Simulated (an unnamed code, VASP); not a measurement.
# MgSiP2: VASP beside the unnamed code, part 2 of 2

Wanted: the spread between two codes on one cell, functional and k mesh. The cell is taken from a series of runs on this material, whose earlier steps may have relaxed, scaled, displaced or heated it; both programs get it as it stands.

VASP 6.6.1 and the unnamed code.

So far: Set-up; the unnamed code: single point, HSE06; VASP: single point, HSE06.

## Step 3: VASP: single point, HSE06 (continued)

Level of this step: HSE06; plane waves and PAW (Mg, Si, P) (VASP).

Numbers of over 12 decimals in the logs are rounded to 6 here.

From OUTCAR (step 3):

```text
ion  position               nearest neighbor table
   1  0.500  0.500  0.000-   6 2.54   8 2.54   5 2.54   7 2.54
   2  0.250  0.750  0.500-   5 2.54   7 2.54   8 2.54   6 2.54
   3  0.000  0.000  0.000-   5 2.25   6 2.25   7 2.25   8 2.25
   4  0.750  0.250  0.500-   5 2.25   6 2.25   7 2.25   8 2.25
   5  0.375  0.333  0.458-   3 2.25   4 2.25   1 2.54   2 2.54
   6  0.667  0.125  0.042-   3 2.25   4 2.25   1 2.54   2 2.54
   7  0.875  0.917  0.542-   3 2.25   4 2.25   2 2.54   1 2.54
   8  0.083  0.625  0.958-   3 2.25   4 2.25   2 2.54   1 2.54

  LATTYP: Found a body centered tetragonal cell.
 ALAT       =     5.7210000000
 C/A-ratio  =     1.7645516518

 Subroutine GETGRP returns: Found  8 space group operations
 (whereof  4 operations were pure point group operations)

The static configuration has the point symmetry S_4 .
 The point group associated with its full space group is D_2d.

 Found     13 irreducible k-points:

   k-points           NKPTS =     13   k-points in BZ     NKDIM =     64   number of bands    NBANDS=     24

   dimension x,y,z NGX =    42 NGY =   42 NGZ =   42
   dimension x,y,z NGXF=    84 NGYF=   84 NGZF=   84

   ENCUT  =  400.0 eV  29.40 Ry    5.42 a.u.  10.55 10.55 10.55*2*pi/ulx,y,z

   NELECT =      32.0000    total number of electrons

 k-points in reciprocal lattice and weights: Automatic mesh
   0.00000000  0.00000000  0.00000000       0.016
   0.25000000  0.00000000  0.00000000       0.125
   0.50000000  0.00000000  0.00000000       0.062
   0.25000000  0.25000000  0.00000000       0.125
   0.50000000  0.25000000  0.00000000       0.250
  -0.25000000  0.25000000  0.00000000       0.062
   0.50000000  0.50000000  0.00000000       0.031
   0.25000000  0.25000000  0.25000000       0.031
  -0.25000000  0.25000000  0.25000000       0.062
   0.50000000  0.50000000  0.25000000       0.062
  -0.25000000  0.50000000  0.25000000       0.125
  -0.25000000 -0.25000000  0.25000000       0.031
   0.50000000  0.50000000  0.50000000       0.016

  exchange ACFDT corr.  =         0.00000000  see jH, gK, PRB 81, 115126

 average (electrostatic) potential at core
       1 -32.3936       2 -32.3936       3 -81.8098       4 -81.8098       5 -79.8855
       6 -79.8855       7 -79.8855       8 -79.8855

 E-fermi :   3.6397

 k-point     1 :       0.0000    0.0000    0.0000
  band No.  band energies     occupation
    ...
     12       1.6087      2.00000
     13       1.6087      2.00000
     14       3.2077      2.00000
     15       3.2077      2.00000
     16       3.5530      2.00000
     17       5.4858      0.00000
     18       6.6713      0.00000
     19       7.4353      0.00000
     20       8.3278      0.00000
     21       8.3278      0.00000
    ...

 k-point     2 :       0.2500    0.0000    0.0000
  band No.  band energies     occupation
    ...
     12       1.4432      2.00000
     13       1.6638      2.00000
     14       2.2665      2.00000
     15       2.9278      2.00000
     16       3.2520      2.00000
     17       6.5040      0.00000
     18       7.2411      0.00000
     19       7.7441      0.00000
     20       7.9943      0.00000
     21       8.2192      0.00000
    ...

 k-point     3 :       0.5000    0.0000    0.0000
  band No.  band energies     occupation
    ...
     12       0.7434      2.00000
     13       2.0676      2.00000
     14       2.2796      2.00000
     15       2.8224      2.00000
     16       2.9507      2.00000
     17       7.1190      0.00000
     18       7.7291      0.00000
     19       7.7946      0.00000
     20       8.4913      0.00000
     21       8.7636      0.00000
    ...

  Total        0.0644478      0.0644478      0.3827059      0.0000000      0.0000000      0.0000000
  in kB        0.6250266      0.6250266      3.7115522      0.0000000      0.0000000      0.0000000
  external PRESSURE =       1.6538685 kB  Pullay stress =       0.0000000 kB

  energy-cutoff  :      400.00
  volume of cell :      165.20
      direct lattice vectors                 reciprocal lattice vectors
    -2.860500000  2.860500000  5.047500000     0.000000000  0.174794616  0.099058940
     2.860500000 -2.860500000  5.047500000     0.174794616  0.000000000  0.099058940
     2.860500000  2.860500000 -5.047500000     0.174794616  0.174794616  0.000000000

 POSITION                                       TOTAL-FORCE (eV/Angst)
 -----------------------------------------------------------------------------------
      0.00000      0.00000      5.04750        -0.000000      0.000000      0.000000
      2.86050      0.00000      2.52375        -0.000000      0.000000      0.000000
      0.00000      0.00000      0.00000         0.000000      0.000000     -0.000000
      0.00000      2.86050      2.52375         0.000000      0.000000      0.000000
      1.18926      1.43025      1.26187        -0.077822      0.000000      0.000000
     -1.43025      1.67124      3.78563         0.000000      0.077822      0.000000
      1.67124      1.43025      6.30938         0.077822      0.000000      0.000000
      4.29075      1.18926     -1.26187         0.000000     -0.077822      0.000000
 -----------------------------------------------------------------------------------
    total drift:                               -0.000007     -0.000006     -0.000004

  FREE ENERGIE OF THE ION-ELECTRON SYSTEM (eV)
  ---------------------------------------------------
  free  energy   TOTEN  =       -45.3342835047 eV

  energy  without entropy=      -45.3342835047  energy(sigma->0) =      -45.33428350

 total charge
# of ion       s       p       d       tot
------------------------------------------
    1        0.179   0.155   0.031   0.365
    2        0.179   0.155   0.031   0.365
    3        0.737   0.887   0.000   1.624
    4        0.737   0.887   0.000   1.624
    5        1.017   1.580   0.000   2.597
    6        1.017   1.580   0.000   2.597
    7        1.017   1.580   0.000   2.597
    8        1.017   1.580   0.000   2.597
--------------------------------------------------
tot          5.899   8.405   0.062  14.366

[... 3 further parts left out ...]
```

The run ends at a pressure of 0.17 GPa, with forces up to 0.078 eV/Å.

## Step 4: Differences

Known differences besides the potentials themselves: exact exchange at q = 0 is treated differently, which shows on coarse meshes; VASP keeps PBE cores, the unnamed code makes them for the functional; fixed occupations in the unnamed code, narrow Gaussian smearing in VASP; the data sets hold 48 valence electrons in the unnamed code (on its PAW soft_1 files) and 32 in VASP; the cutoff is 420 eV in the unnamed code and 400 eV in VASP; VASP takes a coarser grid for exact exchange (PRECFOCK = Fast). Total energies have different zeros and are not compared.

The two programs side by side:

| quantity | unnamed code | VASP | difference |
| --- | --- | --- | --- |
| gap on the k mesh (eV) | 1.933 | 1.933 | 0.000 |

A gap on the mesh is an upper bound, since the band edges may lie between its points.

## Step 5: Outcome

| Quantity | Value |
| --- | --- |
| difference in gap on the k mesh (single point, HSE06) | 1.0e-4 eV |

In words: The difference in gap on the k mesh is 1.0e-4 eV (single point, HSE06), within the 0.08 eV picked in this series as the mark of a large difference. The data sets hold unlike numbers of valence electrons (48 in the unnamed code and 32 in VASP), so part of the differences may come from the potentials. How closely two codes agree says nothing of how well the functional describes the real material.

Wall times of the underlying runs (HSE06, MgSiP2, 8 atoms, k-mesh 4×4×4), on shared hosts:

| program | run | cutoff | hardware | wall time |
| --- | --- | --- | --- | --- |
| VASP | SCF | 400 eV | 8 MPI ranks of AMD EPYC 9R45 (Zen 5) | not given |
| unnamed code | SCF and bands | 420 eV | 1 × NVIDIA GB200 with 24 threads of Arm Neoverse V2 | 5.1 s |

[Lines on the potential files, build, host, timing and source positions are cut from VASP's logs without a mark.]

[Logs are printed without paths, hosts, clocks, repeated set-up lines and the standing remarks that a program may print on its own settings, such as how far it seeks lower states.]

[Hosts, paths, dates, database ids (printed as entryN), source tags and the programs' standing remarks are cut or masked in the printed files.]

[VASP runs that did not converge can be left out without a line of their own.]
